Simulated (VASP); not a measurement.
A run of VASP 6.6.1 is set up as follows.

File INCAR:

```
SYSTEM = Mn2Ge
PREC = Accurate ; ENCUT = 500
EDIFF = 1E-6 ; ISMEAR = 0
SIGMA = 0.02 ; LREAL = .False.
LASPH = .True. ; NELM = 150
ALGO = Fast ; ISIF = 2
LWAVE = .False. ; LCHARG = .True.
ISPIN = 2 ; MAGMOM = 0 0 4 4 4 4
LORBIT = 11 ; LMAXMIX = 4
GGA = CA ; LELF = .True.
LVHAR = .True.
```

Contents of KPOINTS:

```
Automatic mesh
0
Gamma
  7 7 5
  0 0 0
```

POSCAR

```
Mn2Ge
1.0
    4.1868155596      0.0000000000      0.0000000000
   -2.0934077798      3.6258886356      0.0000000000
    0.0000000000      0.0000000000      5.1060880000
Ge Mn
2 4
Cartesian
   -0.0000000002      2.4172590905      1.2765220000
    2.0934077800      1.2086295451      3.8295660000
   -0.0000000002      2.4172590905      3.8295660000
    2.0934077800      1.2086295451      1.2765220000
    0.0000000000      0.0000000000      0.0000000000
    0.0000000000      0.0000000000      2.5530440000
```

Potentials or basis: VASP PAW LDA potentials, release 64 (Ge, Mn).

Run with:

```bash
$ cat potpaw_LDA.64/Ge/POTCAR potpaw_LDA.64/Mn/POTCAR > POTCAR
$ mpirun -np 1 vasp_std > vasp.out
```

**Question.** What does it give for the band gap on the k mesh?

**Answer.** None (metal or under the smearing width).

**Question.** Predict the net moment.

**Answer.** 8.17 μB per cell.

**Question.** What does it give for the pressure?

**Answer.** -16.2 GPa.

**Question.** Estimate the site moments.

**Answer.** Ge -0.07; Mn +2.12, +1.90 μB.

Stress tensor (GPa, compression positive):
```
-15.86   0.00   0.00
  0.00 -15.86   0.00
  0.00   0.00 -17.02
```

Caveat: so large a pressure means that the cell lies far from this level's equilibrium, or that cutoff or potentials fall short.

Timing: the LDA single point behind this (6 atoms in its input) took 2.1 min on one MPI rank of Intel Xeon Platinum 8488C (Sapphire Rapids). The host was shared with other jobs.
